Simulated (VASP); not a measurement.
# CaMg (P-6m2) in VASP: a series of runs

Aim: see how the results for CaMg move with the level of theory and the settings. Levels: LDA, BLYP, PBEsol. Tasks: single point.

Program: VASP 6.6.1. These are calculated values, not measurements. Logs are shortened: lines on timing, memory, paths and dates and some standing lists are left out, and cuts for length are marked.

## (1) The crystal as given

Symmetry: P-6m2, No. 187, hexagonal system. Conventional cell: a = 3.668 Å, b = 3.668 Å, c = 5.622 Å, α = 90.00°, β = 90.00°, γ = 120.00°. Around Ca (site symmetry -6m2) lie 6 Mg at 3.52 Å and 6 Ca at 3.67 Å. Mg (site symmetry -6m2) is surrounded by 6 Ca at 3.52 Å and 6 Mg at 3.67 Å.

The cell comes from a database or a generator and needn't be the stable form of this composition.

## (2) Single point, LDA

INCAR

```
PREC = Accurate ; ENCUT = 520
EDIFF = 1E-6 ; ISMEAR = 1
SIGMA = 0.1 ; LREAL = F
LASPH = T ; NELM = 80
ALGO = Normal ; ISIF = 2
LWAVE = F ; LCHARG = F
NBANDS = 13
```

KPOINTS

```
regular mesh
0
Gamma
  7 7 4
```

POSCAR

```
CaMg
1.0
    3.6681190000      0.0000000000      0.0000000000
   -1.8340590000      3.1766840000      0.0000000000
    0.0000000000      0.0000000000      5.6222980000
Ca Mg
1 1
Direct
    0.0000000000      0.0000000000      0.5000000000
    0.6666666667      0.3333333333      0.0000000000
```

Potentials or basis: VASP PAW LDA potentials, release 64 (Ca_sv, Mg).

Started as:

```console
cat potpaw_LDA.64/Ca_sv/POTCAR potpaw_LDA.64/Mg/POTCAR > POTCAR
mpirun -np 1 vasp_std > vasp.out
```

OUTCAR:

```text
PREC = Accurate
   ENCUT = 520
   EDIFF = 1E-6
   ISMEAR = 1
   LREAL = F
   LASPH = T
   NELM = 80
   ISIF = 2

 ion  position               nearest neighbor table
   1  0.000  0.000  0.500-
   2  0.667  0.333  0.000-

  LATTYP: Found a hexagonal cell.
 ALAT       =     3.6681190000
 C/A-ratio  =     1.5327468929

  Lattice vectors:

 A1 = (   3.6681190000,   0.0000000000,   0.0000000000)
 A2 = (  -1.8340590000,   3.1766840000,   0.0000000000)
 A3 = (   0.0000000000,   0.0000000000,   5.6222980000)

Analysis of symmetry for initial positions (statically):
=====================================================================
 Subroutine PRICEL returns:
 Original cell was already a primitive cell.

 Routine SETGRP: Setting up the symmetry group for a
 hexagonal supercell.

 Subroutine GETGRP returns: Found 12 space group operations
 (whereof 12 operations were pure point group operations)
 out of a pool of 24 trial point group operations.

The static configuration has the point symmetry D_3h.

Analysis of symmetry for dynamics (positions and initial velocities):
=====================================================================
 Subroutine PRICEL returns:
 Original cell was already a primitive cell.

 Routine SETGRP: Setting up the symmetry group for a
 hexagonal supercell.

 Subroutine GETGRP returns: Found 12 space group operations
 (whereof 12 operations were pure point group operations)
 out of a pool of 24 trial point group operations.

The dynamic configuration has the point symmetry D_3h.

 Subroutine INISYM returns: Found 12 space group operations
 (whereof 12 operations are pure point group operations),
 and found     1 'primitive' translations

----------------------------------------------------------------------------------------

                                     Primitive cell

  volume of cell :      65.5136

  direct lattice vectors                    reciprocal lattice vectors
     3.668119000  0.000000000  0.000000000     0.272619291  0.157396790  0.000000000
    -1.834059000  3.176684000  0.000000000     0.000000000  0.314793665  0.000000000
     0.000000000  0.000000000  5.622298000     0.000000000  0.000000000  0.177863215

  length of vectors
     3.668119000  3.668118544  5.622298000     0.314793626  0.314793665  0.177863215

  position of ions in fractional coordinates (direct lattice)
     0.000000000  0.000000000  0.500000000
     0.666666667  0.333333333  0.000000000

  ion indices of the primitive-cell ions
   primitive index   ion index
                 1           1
                 2           2

----------------------------------------------------------------------------------------

 KPOINTS: regular mesh

Automatic generation of k-mesh.
 Grid dimensions read from file:
 generate k-points for:    7    7    4

 Generating k-lattice:

  Cartesian coordinates                     Fractional coordinates (reciprocal lattice)
     0.038945613  0.022485256  0.000000000     0.142857143  0.000000000  0.000000000
     0.000000000  0.044970524  0.000000000     0.000000000  0.142857143  0.000000000
     0.000000000  0.000000000  0.044465804     0.000000000  0.000000000  0.250000000

  Length of vectors
     0.044970518  0.044970524  0.044465804

  Shift w.r.t. Gamma in fractional coordinates (k-lattice)
     0.000000000  0.000000000  0.000000000

 Subroutine IBZKPT returns following result:
 ===========================================

 Found     24 irreducible k-points:

 Following reciprocal coordinates:
            Coordinates               Weight
  0.000000  0.000000  0.000000      1.000000
  0.142857  0.000000  0.000000      6.000000
  0.285714  0.000000  0.000000      6.000000
  0.428571  0.000000  0.000000      6.000000
  0.142857  0.142857  0.000000      6.000000
  0.285714  0.142857  0.000000     12.000000
[... 16 lines left out ...]
  0.428571  0.142857  0.500000      6.000000
  0.285714  0.285714  0.500000      6.000000
   k-points           NKPTS =     24   k-points in BZ     NKDIM =     24   number of bands    NBANDS=     13
   number of dos      NEDOS =    301   number of ions     NIONS =      2
   total plane-waves  NPLWV =  32928
   dimension x,y,z NGX =    28 NGY =   28 NGZ =   42
   dimension x,y,z NGXF=    56 NGYF=   56 NGZF=   84
   ions per type =               1   1
   NGX,Y,Z   is equivalent  to a cutoff of  12.69, 12.69, 12.42 a.u.
   NGXF,Y,Z  is equivalent  to a cutoff of  25.38, 25.38, 24.84 a.u.
 SYSTEM =  unknown system
   PREC   = accura    normal or accurate (medium, high low for compatibility)
   ISTART =      0    job   : 0-new  1-cont  2-samecut
   ICHARG =      2    charge: 1-file 2-atom 10-const
   ISPIN  =      1    spin polarized calculation?
   LNONCOLLINEAR =      F non collinear calculations
   LSORBIT =      F    spin-orbit coupling
   LASPH  =      T    aspherical Exc in radial PAW
   ENCUT  =  520.0 eV  38.22 Ry    6.18 a.u.   6.82  6.82 10.45*2*pi/ulx,y,z
   NELM   =     80;   NELMIN=  2; NELMDL= -5     # of ELM steps
   EDIFF  = 0.1E-05   stopping-criterion for ELM
   LREAL  =      F    real-space projection
   EDIFFG = 0.1E-04   stopping-criterion for IOM
   NSW    =      0    number of steps for IOM
   IBRION =     -1    ionic relax: 0-MD 1-quasi-New 2-CG
   NFREE  =      0    steps in history (QN), initial steepest desc. (CG)
   ISIF   =      2    stress and relaxation
   ISYM   =      2    0-nonsym 1-usesym 2-fastsym
   POTIM  = 0.5000    time-step for ionic-motion
   TEBEG  =    0.0;   TEEND  =   0.0 temperature during run
   PSTRESS=    0.0 pullay stress
   NELECT =      12.0000    total number of electrons
   NUPDOWN=      -1.0000    fix difference up-down
   EMIN   =  10.00;   EMAX   =-10.00  energy-range for DOS
   EFERMI =   0.00;   METHOD = LEGACY
   ISMEAR =     1;   SIGMA  =   0.10  broadening in eV -4-tet -1-fermi 0-gaus
   EFERMI_NEDOS =   21; number of points for ismear=-14 and -15
   IALGO  =     38    algorithm
   IMIX   =      4    mixing-type and parameters
     AMIX     =   0.40;   BMIX     =  1.00
     AMIX_MAG =   1.60;   BMIX_MAG =  1.00
  volume/ion in A,a.u.               =      32.76       221.05
  Fermi-wavevector in a.u.,A,eV,Ry     =   0.929733  1.756940 11.760918  0.864403
  Thomas-Fermi vector in A             =   2.056047
   LORBIT       =      0    0 simple, 1 ext, 2 COOP (PROOUT), +10 PAW based schemes
   GGA     = CA    functional components
   LHFCALC =     F    Hartree Fock is set to
   AEXX    =    0.0000 exact exchange contribution
   IVDW    =     0    specifies the selected vdW correction
   LEPSILON=     F    determine dielectric tensor
   LRPA    =     F    only Hartree local field effects (RPA)
 non-spin polarized calculation
 Methfessel and Paxton  Order N= 1 SIGMA  =   0.10
  energy-cutoff  :      520.00
  volume of cell :       65.51
 maximum number of plane-waves:      1777
 NGX is ok and might be reduce to    28
   NGX = 13   NGY = 13   NGZ = 21

 number of electron      11.9999996 magnetization

 Free energy of the ion-electron system (eV)
  ---------------------------------------------------
  ext. energy  EPLUGINS =         0.00000000
  ---------------------------------------------------
  free energy    TOTEN  =        -3.92055249 eV

  energy without entropy =       -3.91798072  energy(sigma->0) =       -3.91969523

 E-fermi :   1.9506     XC(G=0):  -8.2172

 val. band max:        1.9216049589   @ k =   0.2857   0.2857   0.2500
 cond. band min:       1.9657074404   @ k =   0.2857   0.0000   0.0000
 fundamental gap:      0.0441024815
 Fermi energy:         1.9506104645

 k-point     1 :       0.0000    0.0000    0.0000
  band No.  band energies     occupation
      1     -39.3297      2.00000
      2     -20.6352      2.00000
      3     -20.5287      2.00000
      4     -20.5287      2.00000
      5      -3.2242      2.00000
      6       1.0949      2.00000
      7       1.6207      2.00003
      8       4.4368      0.00000
      9       4.4368      0.00000
     10       5.6832      0.00000
     11       5.6832      0.00000
     12       6.3963      0.00000
     13      10.7939      0.00000

 k-point     2 :       0.1429    0.0000    0.0000
  band No.  band energies     occupation
      1     -39.3254      2.00000
      2     -20.6291      2.00000
      3     -20.5697      2.00000
      4     -20.5382      2.00000
      5      -2.9008      2.00000
      6       1.4346      2.00000
      7       1.7158      2.00444
      8       3.9866      0.00000
      9       4.7073      0.00000
     10       5.5685      0.00000
     11       5.6677      0.00000
     12       6.3341      0.00000
     13       8.4218      0.00000

 k-point     3 :       0.2857    0.0000    0.0000
  band No.  band energies     occupation
      1     -39.3157      2.00000
      2     -20.6606      2.00000
      3     -20.6155      2.00000
      4     -20.5595      2.00000
      5      -1.9648      2.00000
      6       1.9657      0.74768
      7       2.2356     -0.00042
      8       2.9828     -0.00000
      9       5.3277      0.00000
     10       5.4371      0.00000
     11       5.4952      0.00000
     12       5.5948      0.00000
     13       7.0186      0.00000
[... 305 lines left out ...]
 k-point    23 :       0.4286    0.1429    0.5000
  band No.  band energies     occupation
      1     -39.3057      2.00000
      2     -20.7288      2.00000
      3     -20.6045      2.00000
      4     -20.6026      2.00000
      5       0.6479      2.00000
      6       1.5085      2.00000
      7       1.6956      2.00185
      8       2.3825     -0.00000
      9       4.0628      0.00000
     10       4.2373      0.00000
     11       5.8934      0.00000
     12       6.6319      0.00000
     13       7.2888      0.00000

 k-point    24 :       0.2857    0.2857    0.5000
  band No.  band energies     occupation
      1     -39.3047      2.00000
      2     -20.7001      2.00000
      3     -20.6449      2.00000
      4     -20.6012      2.00000
      5       0.7149      2.00000
      6       1.8271      2.07088
      7       2.3075     -0.00001
      8       2.5975     -0.00000
      9       2.8434     -0.00000
     10       4.2297      0.00000
     11       6.1573      0.00000
     12       6.6081      0.00000
     13       6.7162      0.00000

------------------------ aborting loop because EDIFF is reached ----------------------------------------

  FORCE on cell =-STRESS in cart. coord.  units (eV):
  Direction    XX          YY          ZZ          XY          YZ          ZX
  --------------------------------------------------------------------------------------
  -------------------------------------------------------------------------------------
  Total       -0.7074021     -0.7074020     -0.9109493     -0.0000001      0.0000000      0.0000000
  in kB      -17.2999804    -17.2999778    -22.2778620     -0.0000027      0.0000000      0.0000000
  external PRESSURE =     -18.9592734 kB  Pullay stress =       0.0000000 kB

 VOLUME and BASIS-vectors are now :
 -----------------------------------------------------------------------------
  energy-cutoff  :      520.00
  volume of cell :       65.51
      direct lattice vectors                 reciprocal lattice vectors
     3.668119000  0.000000000  0.000000000     0.272619291  0.157396790  0.000000000
    -1.834059000  3.176684000  0.000000000     0.000000000  0.314793665  0.000000000
     0.000000000  0.000000000  5.622298000     0.000000000  0.000000000  0.177863215

 POSITION                                       TOTAL-FORCE (eV/Angst)
 -----------------------------------------------------------------------------------
      0.00000      0.00000      2.81115         0.000000      0.000000      0.000000
      1.83406      1.05889      0.00000        -0.000000     -0.000000      0.000000
 -----------------------------------------------------------------------------------
    total drift:                               -0.000000     -0.000000      0.000000

  FREE ENERGIE OF THE ION-ELECTRON SYSTEM (eV)
  ---------------------------------------------------
  free  energy   TOTEN  =        -3.9205524913 eV

  energy  without entropy=       -3.9179807201  energy(sigma->0) =       -3.91969523
```

Run time: 15 s. Hardware: 1 thread of AMD EPYC 7R13 (Zen 3), shared host; peak memory 0.13 GiB.

What came out:

| Quantity | Value |
| --- | --- |
| Free energy | -3.9206 eV |
| Pressure | -1.9 GPa |
| Band gap on the k mesh | none (metal or under the smearing width) |

(Part 1 of 2 ends here.)
